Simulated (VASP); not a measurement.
# TiAu (P-6m2) in VASP: single point with PBEsol

Aim: the single point of TiAu with PBEsol.

Everything below comes from runs of VASP 6.6.1. Logs are shortened: lines on timing, memory, paths and dates and some standing lists are left out, and cuts for length are marked.

## 1. The cell of the first run

The structure is hexagonal, space group P-6m2 (No. 187). The conventional cell has a = 2.986 Å, b = 2.986 Å, c = 4.554 Å, α = 90.00°, β = 90.00°, γ = 120.00°. Ti (site symmetry -6m2) has 6 Au at 2.86 Å and 6 Ti at 2.99 Å within 3.8 Å. Within 3.8 Å of Au (site symmetry -6m2) lie 6 Ti at 2.86 Å and 6 Au at 2.99 Å.

## 2. Single point, PBEsol

The input, INCAR:

```
ALGO = Normal
EDIFF = 1E-6
ENCUT = 500
GGA = PS
GGA_COMPAT = F
ISIF = 2
ISMEAR = 0
LASPH = T
LCHARG = T
LELF = T
LREAL = F
LVHAR = T
LWAVE = F
NBANDS = 18
NELM = 120
PREC = Accurate
SIGMA = 0.1
```

The input, KPOINTS:

```
k-points
0
Gamma
  8 8 5
```

The input, POSCAR:

```
TiAu
1.0
    2.9864760000      0.0000000000      0.0000000000
   -1.4932380000      2.5863640838      0.0000000000
    0.0000000000      0.0000000000      4.5540180000
Ti Au
1 1
Direct
    0.0000000000      0.0000000000      0.0000000000
    0.3333330000      0.6666670000      0.5000000000
```

Potentials or basis: VASP PAW PBE potentials, release 64 (Ti_sv, Au).

The run is started by

```
> cat potpaw_PBE.64/Ti_sv/POTCAR potpaw_PBE.64/Au/POTCAR > POTCAR
> mpirun -np 1 vasp_std > vasp.out
```

OUTCAR:

```text
EDIFF = 1E-6
   ENCUT = 500
   GGA = PS
   ISIF = 2
   ISMEAR = 0
   LASPH = T
   LREAL = F
   NELM = 120
   PREC = Accurate

 ion  position               nearest neighbor table
   1  0.000  0.000  0.000-   2 2.86   2 2.86   2 2.86   2 2.86   2 2.86   2 2.86
   2  0.333  0.667  0.500-   1 2.86   1 2.86   1 2.86   1 2.86   1 2.86   1 2.86

  LATTYP: Found a hexagonal cell.
 ALAT       =     2.9864760000
 C/A-ratio  =     1.5248801598

  Lattice vectors:

 A1 = (   2.9864760000,   0.0000000000,   0.0000000000)
 A2 = (  -1.4932380000,   2.5863640838,   0.0000000000)
 A3 = (   0.0000000000,   0.0000000000,   4.5540180000)

Analysis of symmetry for initial positions (statically):
=====================================================================
 Subroutine PRICEL returns:
 Original cell was already a primitive cell.

 Routine SETGRP: Setting up the symmetry group for a
 hexagonal supercell.

 Subroutine GETGRP returns: Found 12 space group operations
 (whereof 12 operations were pure point group operations)
 out of a pool of 24 trial point group operations.

The static configuration has the point symmetry D_3h.

Analysis of symmetry for dynamics (positions and initial velocities):
=====================================================================
 Subroutine PRICEL returns:
 Original cell was already a primitive cell.

 Routine SETGRP: Setting up the symmetry group for a
 hexagonal supercell.

 Subroutine GETGRP returns: Found 12 space group operations
 (whereof 12 operations were pure point group operations)
 out of a pool of 24 trial point group operations.

The dynamic configuration has the point symmetry D_3h.

 Subroutine INISYM returns: Found 12 space group operations
 (whereof 12 operations are pure point group operations),
 and found     1 'primitive' translations

----------------------------------------------------------------------------------------

                                     Primitive cell

  volume of cell :      35.1758

  direct lattice vectors                    reciprocal lattice vectors
     2.986476000  0.000000000  0.000000000     0.334842805  0.193321583  0.000000000
    -1.493238000  2.586364084  0.000000000     0.000000000  0.386643167  0.000000000
     0.000000000  0.000000000  4.554018000     0.000000000  0.000000000  0.219586308

  length of vectors
[... 74 lines left out ...]
   ISTART =      0    job   : 0-new  1-cont  2-samecut
   ICHARG =      2    charge: 1-file 2-atom 10-const
   ISPIN  =      1    spin polarized calculation?
   LNONCOLLINEAR =      F non collinear calculations
   LSORBIT =      F    spin-orbit coupling
   LASPH  =      T    aspherical Exc in radial PAW
   ENCUT  =  500.0 eV  36.75 Ry    6.06 a.u.   5.45  5.45  8.30*2*pi/ulx,y,z
   NELM   =    120;   NELMIN=  2; NELMDL= -5     # of ELM steps
   EDIFF  = 0.1E-05   stopping-criterion for ELM
   LREAL  =      F    real-space projection
   EDIFFG = 0.1E-04   stopping-criterion for IOM
   NSW    =      0    number of steps for IOM
   IBRION =     -1    ionic relax: 0-MD 1-quasi-New 2-CG
   NFREE  =      0    steps in history (QN), initial steepest desc. (CG)
   ISIF   =      2    stress and relaxation
   ISYM   =      2    0-nonsym 1-usesym 2-fastsym
   POTIM  = 0.5000    time-step for ionic-motion
   TEBEG  =    0.0;   TEEND  =   0.0 temperature during run
   PSTRESS=    0.0 pullay stress
   NELECT =      23.0000    total number of electrons
   NUPDOWN=      -1.0000    fix difference up-down
   EMIN   =  10.00;   EMAX   =-10.00  energy-range for DOS
   EFERMI =   0.00;   METHOD = LEGACY
   ISMEAR =     0;   SIGMA  =   0.10  broadening in eV -4-tet -1-fermi 0-gaus
   EFERMI_NEDOS =   21; number of points for ismear=-14 and -15
   IALGO  =     38    algorithm
   IMIX   =      4    mixing-type and parameters
     AMIX     =   0.40;   BMIX     =  1.00
     AMIX_MAG =   1.60;   BMIX_MAG =  1.00
  volume/ion in A,a.u.               =      17.59       118.69
  Fermi-wavevector in a.u.,A,eV,Ry     =   1.420920  2.685149 27.470349  2.019014
  Thomas-Fermi vector in A             =   2.541784
   LORBIT       =      0    0 simple, 1 ext, 2 COOP (PROOUT), +10 PAW based schemes
   GGA     = PS    functional components
   LHFCALC =     F    Hartree Fock is set to
   AEXX    =    0.0000 exact exchange contribution
   IVDW    =     0    specifies the selected vdW correction
   LEPSILON=     F    determine dielectric tensor
   LRPA    =     F    only Hartree local field effects (RPA)
 non-spin polarized calculation
 Gauss-broadening in eV      SIGMA  =   0.10
  energy-cutoff  :      500.00
  volume of cell :       35.18
 maximum number of plane-waves:       912
 NGX is ok and might be reduce to    24
   NGX = 11   NGY = 11   NGZ = 17

 number of electron      23.0000007 magnetization

 Free energy of the ion-electron system (eV)
  ---------------------------------------------------
  ext. energy  EPLUGINS =         0.00000000
  ---------------------------------------------------
  free energy    TOTEN  =       -12.57608609 eV

  energy without entropy =      -12.55480509  energy(sigma->0) =      -12.56544559

 E-fermi :   8.6802     XC(G=0): -12.1367

 val. band max:        8.6771712023   @ k =   0.3750   0.1250   0.2000
 cond. band min:       8.6918079256   @ k =   0.2500   0.2500   0.4000
 fundamental gap:      0.0146367233
 Fermi energy:         8.6802290707

 k-point     1 :       0.0000    0.0000    0.0000
  band No.  band energies     occupation
      1     -48.1409      2.00000
      2     -24.5841      2.00000
      3     -24.2161      2.00000
      4     -24.2161      2.00000
      5       0.0770      2.00000
      6       2.6324      2.00000
[... 481 lines left out ...]
      5       2.3231      2.00000
      6       2.8601      2.00000
[... 10 lines left out ...]
     17      15.0037      0.00000
     18      17.9708      0.00000

 [... further k-points ...]
[... 5 lines left out ...]
  --------------------------------------------------------------------------------------
  -------------------------------------------------------------------------------------
  Total       -1.5622934     -1.5622934     -1.7927291      0.0000000      0.0000000      0.0000000
  in kB      -71.1589855    -71.1589855    -81.6548202      0.0000000      0.0000000      0.0000000
  external PRESSURE =     -74.6575971 kB  Pullay stress =       0.0000000 kB

 VOLUME and BASIS-vectors are now :
 -----------------------------------------------------------------------------
  energy-cutoff  :      500.00
  volume of cell :       35.18
      direct lattice vectors                 reciprocal lattice vectors
     2.986476000  0.000000000  0.000000000     0.334842805  0.193321583  0.000000000
    -1.493238000  2.586364084  0.000000000     0.000000000  0.386643167  0.000000000
     0.000000000  0.000000000  4.554018000     0.000000000  0.000000000  0.219586308

 POSITION                                       TOTAL-FORCE (eV/Angst)
 -----------------------------------------------------------------------------------
      0.00000      0.00000      0.00000        -0.000000      0.000000      0.000000
     -0.00000      1.72424      2.27701         0.000000     -0.000000      0.000000
 -----------------------------------------------------------------------------------
    total drift:                                0.000463     -0.000267      0.000000

  FREE ENERGIE OF THE ION-ELECTRON SYSTEM (eV)
  ---------------------------------------------------
  free  energy   TOTEN  =       -12.5760860890 eV

  energy  without entropy=      -12.5548050868  energy(sigma->0) =      -12.56544559
```

OSZICAR:

```text
N       E                     dE             d eps       ncg     rms          rms(c)
DAV:   1     0.188279373323E+03    0.18828E+03   -0.11321E+04  1080   0.136E+03
DAV:   2    -0.395926555806E+01   -0.19224E+03   -0.18653E+03  1104   0.360E+02
DAV:   3    -0.140753844832E+02   -0.10116E+02   -0.99287E+01  1422   0.828E+01
DAV:   4    -0.143812403399E+02   -0.30586E+00   -0.30405E+00  1270   0.129E+01
DAV:   5    -0.143915346776E+02   -0.10294E-01   -0.10290E-01  1306   0.221E+00    0.112E+01
DAV:   6    -0.126560346102E+02    0.17355E+01   -0.53692E+00  1142   0.223E+01    0.437E+00
DAV:   7    -0.125867497892E+02    0.69285E-01   -0.28591E-01  1220   0.408E+00    0.284E+00
DAV:   8    -0.125830954428E+02    0.36543E-02   -0.82439E-02  1262   0.206E+00    0.776E-01
DAV:   9    -0.125763489785E+02    0.67465E-02   -0.51991E-02  1226   0.199E+00    0.117E-01
DAV:  10    -0.125760337685E+02    0.31521E-03   -0.25133E-03  1204   0.467E-01    0.730E-02
DAV:  11    -0.125760783707E+02   -0.44602E-04   -0.27206E-04  1304   0.142E-01    0.227E-02
DAV:  12    -0.125760864437E+02   -0.80730E-05   -0.17628E-05  1230   0.327E-02    0.140E-02
DAV:  13    -0.125760860890E+02    0.35475E-06   -0.29804E-06  1144   0.148E-02
   1 F= -.12576086E+02 E0= -.12565446E+02  d E =-.212810E-01
```

stdout:

```text
POSCAR found type information on POSCAR TiAu
 POSCAR found :  2 types and       2 ions
 scaLAPACK will be used
 -----------------------------------------------------------------------------
|                                                                             |
|                                                                             |
|     You enforced a specific xc type in the INCAR file but a different       |
|     I HOPE YOU KNOW WHAT YOU ARE DOING!                                     |
|                                                                             |
 -----------------------------------------------------------------------------

 LDA part: xc-table for (Slater+PW92), standard interpolation
 POSCAR, INCAR and KPOINTS ok, starting setup
 FFT: planning ... GRIDC
 FFT: planning ... GRID_SOFT
 FFT: planning ... GRID
 WAVECAR not read
 entering main loop
```

Wall time 30 s (1 thread of Intel Xeon 8259CL, shared host); peak memory 0.16 GiB.

Results:

* Free energy: -12.5761 eV
* Pressure: -7.5 GPa
* Band gap on the k mesh: zero (an odd number of electrons rules out a gap without spin polarisation)

Stress tensor (GPa, compression positive):
```
-7.12  0.00  0.00
 0.00 -7.12  0.00
 0.00  0.00 -8.17
```

Levels at points of the mesh, in eV from the Fermi level:
```csv
k point,band 8,band 9,band 10,band 11,band 12,band 13,band 14,band 15,band 16,band 17
"(0.00, 0.00, 0.00)",-4.66,-3.71,-3.71,-0.92,0.11,0.82,0.82,2.20,2.20,6.43
"(0.50, 0.00, 0.00)",-4.27,-2.53,-2.20,-0.65,-0.41,0.65,2.22,3.11,4.14,7.20
```

Caveat: the PAW data sets were made with another functional, which shifts forces and pressure a little; spin-orbit coupling is left out, which moves the levels of the heavy elements.
